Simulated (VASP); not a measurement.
# ZnS (Wurtzite-2H): structure and properties in VASP, part 2 of 2

Wanted: the relaxed cell of ZnS (Wurtzite-2H) and its properties. The start is a cell from a database of measured crystal structures.

VASP 6.6.1; SCAN; plane waves and PAW (Zn, S).

So far, gap on the k-mesh (eV): step 2 (relaxing cell and atoms (SCAN)) 2.81; step 3 (second relaxation) 2.77; step 4 (density, ELF and potential (SCAN)) 2.77; step 6 (total and projected DOS (SCAN)) 2.77.

The database entry behind the starting cell differs from later determinations by our own check (about 0.4 % short), so it need not match the best structure at ambient conditions.

### Step 7. Optical spectrum (SCAN)

LOPTICS sums transitions from filled to empty bands. NBANDS is raised for it.

Contents of INCAR:

```
SYSTEM = ZnS
PREC = Accurate
ENCUT = 400
EDIFF = 1E-06
NELM = 100
ISMEAR = 0
SIGMA = 0.05
LREAL = .FALSE.
ALGO = Normal
METAGGA = SCAN
LASPH = .TRUE.
NBANDS = 50
LORBIT = 11
LWAVE = .FALSE.
LCHARG = .FALSE.
KPAR = 4
LOPTICS = .TRUE.
NEDOS = 1500
CSHIFT = 0.1
```

Contents of POSCAR:

```
ZnS
1.0
    3.7886658460      0.0000000000      0.0000000000
   -1.8943329230      3.2810808691      0.0000000000
    0.0000000000      0.0000000000      6.2337800239
Zn S
2 2
Direct
    0.3333333333      0.6666666667      0.0060826721
    0.6666666667      0.3333333333      0.5060826721
    0.3333333333      0.6666666667      0.3789173279
    0.6666666667      0.3333333333      0.8789173279
```

Contents of KPOINTS:

```
Automatic mesh
0
Gamma
12 12 7
0 0 0
```

PAW data sets: Zn and S (PBE family, release 64).

Launch:

```
$ mpirun -np 4 vasp_std
```

Run time: 2.2 min. Hardware: 4 MPI ranks of Intel Xeon Platinum 8488C (Sapphire Rapids), shared host; peak memory 1.6 GiB.

These are independent-particle spectra without excitons or local fields, and fine structure depends on the mesh and on CSHIFT.

This step gave:

```yaml
scf_cycles: 15
bands: 50
fermi_energy: 2.196 eV
pressure: -0.02004 GPa
gap_on_the_k_mesh: 2.770 eV
least_direct_gap_on_the_k_mesh: 2.770 eV
```

The imaginary dielectric function has structure finer than the step of the table below, so its rows give means over 1 eV, whole bins alone (the curve runs from 0 to 25.0 eV). Peaks (eV: height): xx 5.8: 10.0, 7.0: 10.1; zz 5.8: 11.5, 7.4: 9.97.

Table of imaginary dielectric function by photon energy; means over each step:

| photon energy (eV) | xx | zz |
| --- | --- | --- |
| 1 | 0.0242 | 0.0253 |
| 2 | 0.0693 | 0.0699 |
| 3 | 0.492 | 0.536 |
| 4 | 1.39 | 1.52 |
| 5 | 4.69 | 5.49 |
| 6 | 9.11 | 9.78 |
| 7 | 9.42 | 9.01 |
| 8 | 7.77 | 7.34 |
| 9 | 5.48 | 5.32 |
| 10 | 3.34 | 3.20 |
| 11 | 2.77 | 2.97 |
| 12 | 1.78 | 1.73 |
| 13 | 1.31 | 1.28 |
| 14 | 1.03 | 1.00 |
| 15 | 0.788 | 0.838 |
| 16 | 0.630 | 0.683 |
| 17 | 0.501 | 0.492 |
| 18 | 0.476 | 0.438 |
| 19 | 0.408 | 0.375 |
| 20 | 0.412 | 0.404 |
| 21 | 0.356 | 0.372 |
| 22 | 0.286 | 0.280 |
| 23 | 0.267 | 0.256 |
| 24 | 0.242 | 0.236 |

Table of real dielectric function by photon energy:

| photon energy (eV) | xx | zz |
| --- | --- | --- |
| 0.0 | 5.55 | 5.66 |
| 0.5 | 5.58 | 5.69 |
| 1.0 | 5.66 | 5.78 |
| 1.5 | 5.82 | 5.94 |
| 2.0 | 6.07 | 6.20 |
| 2.5 | 6.50 | 6.63 |
| 3.0 | 7.08 | 7.16 |
| 3.5 | 7.65 | 7.41 |
| 4.0 | 8.17 | 8.49 |
| 4.5 | 9.10 | 8.87 |
| 5.0 | 9.85 | 12.1 |
| 5.5 | 9.05 | 7.66 |
| 6.0 | 5.70 | 4.66 |
| 6.5 | 4.03 | 3.63 |
| 7.0 | 2.54 | 2.84 |
| 7.5 | 0.581 | -0.352 |
| 8.0 | -1.40 | -0.882 |
| 8.5 | -1.35 | -1.35 |
| 9.0 | -2.46 | -2.66 |
| 9.5 | -2.61 | -2.33 |
| 10.0 | -1.38 | -1.46 |
| 10.5 | -1.78 | -1.32 |
| 11.0 | -1.57 | -1.67 |
| 11.5 | -1.81 | -2.10 |
| 12.0 | -1.53 | -1.45 |
| 12.5 | -1.16 | -1.19 |
| 13.0 | -1.13 | -1.19 |
| 13.5 | -0.893 | -0.777 |
| 14.0 | -0.778 | -0.727 |
| 14.5 | -0.702 | -0.560 |
| 15.0 | -0.497 | -0.558 |
| 15.5 | -0.463 | -0.436 |
| 16.0 | -0.388 | -0.404 |
| 16.5 | -0.228 | -0.278 |
| 17.0 | -0.169 | -0.233 |
| 17.5 | -0.0418 | -0.0515 |
| 18.0 | -0.0149 | -0.0671 |
| 18.5 | 0.0140 | 0.0214 |
| 19.0 | 0.122 | 0.116 |
| 19.5 | 0.158 | 0.179 |
| 20.0 | 0.174 | 0.206 |
| 20.5 | 0.176 | 0.194 |
| 21.0 | 0.187 | 0.189 |
| 21.5 | 0.221 | 0.199 |
| 22.0 | 0.263 | 0.251 |
| 22.5 | 0.306 | 0.309 |
| 23.0 | 0.331 | 0.315 |
| 23.5 | 0.351 | 0.361 |
| 24.0 | 0.349 | 0.335 |
| 24.5 | 0.372 | 0.373 |

Force by atom:

| atom | x (eV/Å) | y (eV/Å) | z (eV/Å) | size |
| --- | --- | --- | --- | --- |
| Zn1 | 0.0000 | 0.0000 | -0.0924 | 0.0924 |
| Zn2 | 0.0000 | 0.0000 | -0.0924 | 0.0924 |
| S3 | 0.0000 | 0.0000 | 0.0924 | 0.0924 |
| S4 | 0.0000 | 0.0000 | 0.0924 | 0.0924 |

The mean of ε2 over directions passes 5 % of its top at 3.12 eV, against a least direct gap of 2.77 eV on this mesh, so the first direct transitions are weak, forbidden or few.

### Step 8. Volume scan with SCAN, volume scale 0.94

An equation of state needs energies on both sides of the minimum, all on one mesh and cutoff.

Edit INCAR of step 7 so:

```diff
@@ -11,3 +11,3 @@
 LASPH = .TRUE.
-NBANDS = 50
+NBANDS = 24
 LORBIT = 11
@@ -16,4 +16,2 @@
 KPAR = 4
-LOPTICS = .TRUE.
-NEDOS = 1500
-CSHIFT = 0.1
+ISIF = 2
```

Contents of POSCAR:

```
ZnS
1.0
    3.7113244333      0.0000000000      0.0000000000
   -1.8556622167      3.2141012409      0.0000000000
    0.0000000000      0.0000000000      6.1065243162
Zn S
2 2
Direct
    0.3333333333      0.6666666667      0.0060826721
    0.6666666667      0.3333333333      0.5060826721
    0.3333333333      0.6666666667      0.3789173279
    0.6666666667      0.3333333333      0.8789173279
```

Contents of KPOINTS:

```
Automatic mesh
0
Gamma
8 8 5
0 0 0
```

Launch:

```
$ mpirun -np 4 vasp_std
```

It took 25 s on 4 MPI ranks; peak memory 0.68 GiB; 94 s of CPU time.

The scan keeps the cell's shape and the fractional positions fixed.

This step gave:

* SCF cycles: 18
* bands: 24
* irreducible k-points: 30
* free energy (TOTEN): -49.89 eV
* Fermi energy: 2.866 eV
* pressure: 5.525 GPa
* gap on the k-mesh: 3.073 eV
* least direct gap on the k-mesh: 3.073 eV

Force by atom:

| atom | x (eV/Å) | y (eV/Å) | z (eV/Å) | size |
| --- | --- | --- | --- | --- |
| Zn1 | 0.0000 | 0.0000 | -0.0547 | 0.0547 |
| Zn2 | 0.0000 | 0.0000 | -0.0547 | 0.0547 |
| S3 | 0.0000 | 0.0000 | 0.0547 | 0.0547 |
| S4 | 0.0000 | 0.0000 | 0.0547 | 0.0547 |

The pressure here is 5.52 GPa.

### Step 9. Volume scan with SCAN, volume scale 0.96

INCAR is that of step 8.

Contents of POSCAR:

```
ZnS
1.0
    3.7374613820      0.0000000000      0.0000000000
   -1.8687306910      3.2367365025      0.0000000000
    0.0000000000      0.0000000000      6.1495294255
Zn S
2 2
Direct
    0.3333333333      0.6666666667      0.0060826721
    0.6666666667      0.3333333333      0.5060826721
    0.3333333333      0.6666666667      0.3789173279
    0.6666666667      0.3333333333      0.8789173279
```

KPOINTS is that of step 8.

Launch:

```
$ mpirun -np 4 vasp_std
```

It took 22 s on 4 MPI ranks; peak memory 0.69 GiB.

This step gave:

```yaml
scf_cycles: 16
free_energy_toten: -49.94 eV
fermi_energy: 2.670 eV
pressure: 3.397 GPa
gap_on_the_k_mesh: 2.968 eV
least_direct_gap_on_the_k_mesh: 2.968 eV
```

The pressure falls from 5.52 to 3.40 GPa.

The run ends at a pressure of 3.40 GPa, with forces up to 0.018 eV/Å.

### Step 10. Volume scan with SCAN, volume scale 0.98

INCAR is that of step 9.

Contents of POSCAR:

```
ZnS
1.0
    3.7632377923      0.0000000000      0.0000000000
   -1.8816188961      3.2590595286      0.0000000000
    0.0000000000      0.0000000000      6.1919413135
Zn S
2 2
Direct
    0.3333333333      0.6666666667      0.0060826721
    0.6666666667      0.3333333333      0.5060826721
    0.3333333333      0.6666666667      0.3789173279
    0.6666666667      0.3333333333      0.8789173279
```

KPOINTS is that of step 9.

Launch:

```
$ mpirun -np 4 vasp_std
```

Run time: 37 s. Hardware: 4 MPI ranks; peak memory 0.74 GiB; 2.4 min of CPU time.

The pressure falls from 3.40 to 1.96 GPa.

The run ends at a pressure of 1.96 GPa, with forces up to 0.0044 eV/Å.

### Step 11. Volume scan with SCAN, volume scale 1

INCAR is that of step 10.

Contents of POSCAR:

```
ZnS
1.0
    3.7886658460      0.0000000000      0.0000000000
   -1.8943329230      3.2810808691      0.0000000000
    0.0000000000      0.0000000000      6.2337800239
Zn S
2 2
Direct
    0.3333333333      0.6666666667      0.0060826721
    0.6666666667      0.3333333333      0.5060826721
    0.3333333333      0.6666666667      0.3789173279
    0.6666666667      0.3333333333      0.8789173279
```

KPOINTS is that of step 10.

Launch:

```
$ mpirun -np 4 vasp_std
```

The job ended after 32 s (4 MPI ranks; peak memory 0.76 GiB; 2 min of CPU time).

The pressure falls from 1.96 to -0.05 GPa, so it vanishes between these two volumes.

### Step 12. Volume scan with SCAN, volume scale 1.02

INCAR is that of step 11.

Contents of POSCAR:

```
ZnS
1.0
    3.8137570795      0.0000000000      0.0000000000
   -1.9068785398      3.3028105147      0.0000000000
    0.0000000000      0.0000000000      6.2750645385
Zn S
2 2
Direct
    0.3333333333      0.6666666667      0.0060826721
    0.6666666667      0.3333333333      0.5060826721
    0.3333333333      0.6666666667      0.3789173279
    0.6666666667      0.3333333333      0.8789173279
```

KPOINTS is that of step 11.

Launch:

```
$ mpirun -np 4 vasp_std
```

The job ended after 36 s (4 MPI ranks; peak memory 0.78 GiB; 2.3 min of CPU time).

The pressure falls from -0.05 to -1.63 GPa.

The run ends at a pressure of -1.63 GPa, with forces up to 0.035 eV/Å.

### Step 13. Volume scan with SCAN, volume scale 1.04

INCAR is that of step 12.

Contents of POSCAR:

```
ZnS
1.0
    3.8385224298      0.0000000000      0.0000000000
   -1.9192612149      3.3242579372      0.0000000000
    0.0000000000      0.0000000000      6.3158128526
Zn S
2 2
Direct
    0.3333333333      0.6666666667      0.0060826721
    0.6666666667      0.3333333333      0.5060826721
    0.3333333333      0.6666666667      0.3789173279
    0.6666666667      0.3333333333      0.8789173279
```

KPOINTS is that of step 12.

Launch:

```
$ mpirun -np 4 vasp_std
```

Wall time 32 s (4 MPI ranks); peak memory 0.77 GiB; 2.1 min of CPU time.

The pressure falls from -1.63 to -3.32 GPa.

The run ends at a pressure of -3.32 GPa, with forces up to 0.0073 eV/Å.

### Step 14. Volume scan with SCAN, volume scale 1.06

A prediction first. A parabola through the 6 pressures of evenly scaled cells so far, P = 0.03 -86.0 t +28 t² GPa with t = ln(V/V₁) and V₁ the volume at scale 1, gives -4.89 GPa at t = +0.0583.

INCAR is that of step 13.

Contents of POSCAR:

```
ZnS
1.0
    3.8629722765      0.0000000000      0.0000000000
   -1.9314861382      3.3454321255      0.0000000000
    0.0000000000      0.0000000000      6.3560420445
Zn S
2 2
Direct
    0.3333333333      0.6666666667      0.0060826721
    0.6666666667      0.3333333333      0.5060826721
    0.3333333333      0.6666666667      0.3789173279
    0.6666666667      0.3333333333      0.8789173279
```

KPOINTS is that of step 13.

Launch:

```
$ mpirun -np 4 vasp_std
```

Wall time 36 s (4 MPI ranks); peak memory 0.78 GiB; 2.3 min of CPU time.

The pressure falls from -3.32 to -4.43 GPa. The parabola predicted -4.89 GPa, -0.47 GPa off.

### Step 15. Side by side

Times are for 4 MPI ranks of Intel Xeon Platinum 8488C (Sapphire Rapids), shared host. The series side by side:

| no. | volume scale | energy above the lowest point (meV/atom) | pressure (GPa) | gap on the k-mesh (eV) | time | memory (GiB) |
| --- | --- | --- | --- | --- | --- | --- |
| 1 | 0.94 | 21.13 | 5.525 | 3.073 | 25 s | 0.68 |
| 2 | 0.96 | 9.21 | 3.397 | 2.968 | 22 s | 0.69 |
| 3 | 0.98 | 2.71 | 1.960 | 2.868 | 37 s | 0.74 |
| 4 | 1 | 0 | -0.05318 | 2.771 | 32 s | 0.76 |
| 5 | 1.02 | 1.22 | -1.630 | 2.674 | 36 s | 0.78 |
| 6 | 1.04 | 6.61 | -3.322 | 2.581 | 32 s | 0.77 |
| 7 | 1.06 | 15.35 | -4.426 | 2.490 | 36 s | 0.78 |

### Step 16. Fit for SCAN

This step: Birch-Murnaghan fit, SCAN; plane waves and PAW (VASP 6.6.1).

Derived from the runs above.

Numbers from this step:

| Property | Result |
| --- | --- |
| pressure derivative of the bulk modulus | 2.541 |
| r.m.s. error of the fit | 1.40e-4 eV/atom |
| minimum inside the sampled range | yes |
| bulk modulus | 83.14 GPa |
| equilibrium volume of the fit | 19.42 Å³/atom |

Table of energy above the fitted minimum by volume:

| volume (Å³/atom) | energy above the fitted minimum (eV/atom) |
| --- | --- |
| 18.210 | 0.0212 |
| 18.598 | 0.00933 |
| 18.985 | 0.00283 |
| 19.373 | 1.2e-4 |
| 19.760 | 0.00133 |
| 20.148 | 0.00673 |
| 20.535 | 0.0155 |

The fitted volume lies +0.26 % from the relaxed one. At a finite cutoff and mesh the minimum of the energy and the zero of the stress don't quite coincide, and the relaxation stops at a threshold. The atoms bear forces along the scan, since they were held; freeing them would lower the modulus.

### Step 17. Ionic relaxation at fixed cell (SCAN), changed input

This step: SCAN; plane waves and PAW (Zn, S) (VASP 6.6.1).

This run is made with a changed input; what comes of it follows.

Edit INCAR of step 14 so:

```diff
@@ -2,3 +2,3 @@
 PREC = Accurate
-ENCUT = 400
+ENCUT = 40
 EDIFF = 1E-06
@@ -16,2 +16,5 @@
 KPAR = 4
+IBRION = 2
+NSW = 30
 ISIF = 2
+EDIFFG = -0.01
```

Contents of POSCAR:

```
ZnS
1.0
    3.7886658460      0.0000000000      0.0000000000
   -1.8943329230      3.2810808691      0.0000000000
    0.0000000000      0.0000000000      6.2337800239
Zn S
2 2
Direct
    0.3333333333      0.6666666667      0.0060826721
    0.6666666667      0.3333333333      0.5060826721
    0.3333333333      0.6666666667      0.3789173279
    0.6666666667      0.3333333333      0.8789173279
```

KPOINTS is that of step 14.

Launch:

```
$ mpirun -np 4 vasp_std
```

Run time: 18 s. Hardware: 4 MPI ranks; peak memory 0.38 GiB; 68 s of CPU time.

Convergence was reached, but on settings outside the sound range, so the numbers are no properties of the crystal.

The fault in the input: cutoff typed in rydberg (ENCUT = 40). ENCUT is in eV: 1 Ry is 13.6 eV.

### Step 18. What came out

```json
{"relaxed volume": "19.37 Å³/atom", "relaxed conventional cell a, b, c": "3.789, 3.789, 6.234 Å; angles 90.0, 90.0, 120.0°", "space group after relaxing, within 0.02 Å": "P6_3mc (No. 186)", "band gap": "2.77 eV, direct", "gap among the points of the DOS mesh alone, an upper bound": "2.77 eV", "strongest peak of ε2, mean over directions": "5.82 eV", "ε1 at zero frequency, no local fields, mean": "5.58", "bulk modulus from the fit": "83.1 GPa", "volume from the fit": "19.4 Å³/atom"}
```

With SCAN, ZnS (Wurtzite-2H) relaxes to 19.37 Å³/atom in space group P6_3mc (held by the symmetry of the run), has a direct gap of 2.77 eV and has a bulk modulus of 83.1 GPa at fixed shape and positions, an upper bound. Against the listed cell the volume lies -1.2 % (a -0.6 %, c under 0.05 %). Bands along the symmetry lines (SCAN): On this path the gap is direct, 2.77 eV, with the valence top at Γ and the conduction bottom at Γ. Semilocal functionals usually underestimate gaps. No search among competing phases was made, and a listed structure need not be the one stable at ambient conditions. All values are for a static lattice at zero temperature.

[Lines on the potential files, build, host, timing and source positions are cut from VASP's logs without a mark.]

[Logs are printed without paths, hosts, clocks, repeated set-up lines and the standing remarks that a program may print on its own settings, such as how far it seeks lower states.]

[Hosts, paths, dates, database ids (printed as entryN), source tags and the programs' standing remarks are cut or masked in the printed files.]

[A measured line is paired with the nearest computed mode of its activity, which favours agreement.]

[In band tables of VASP the shares of atoms and orbitals are scaled to a sum of 1 inside the atoms' spheres.]
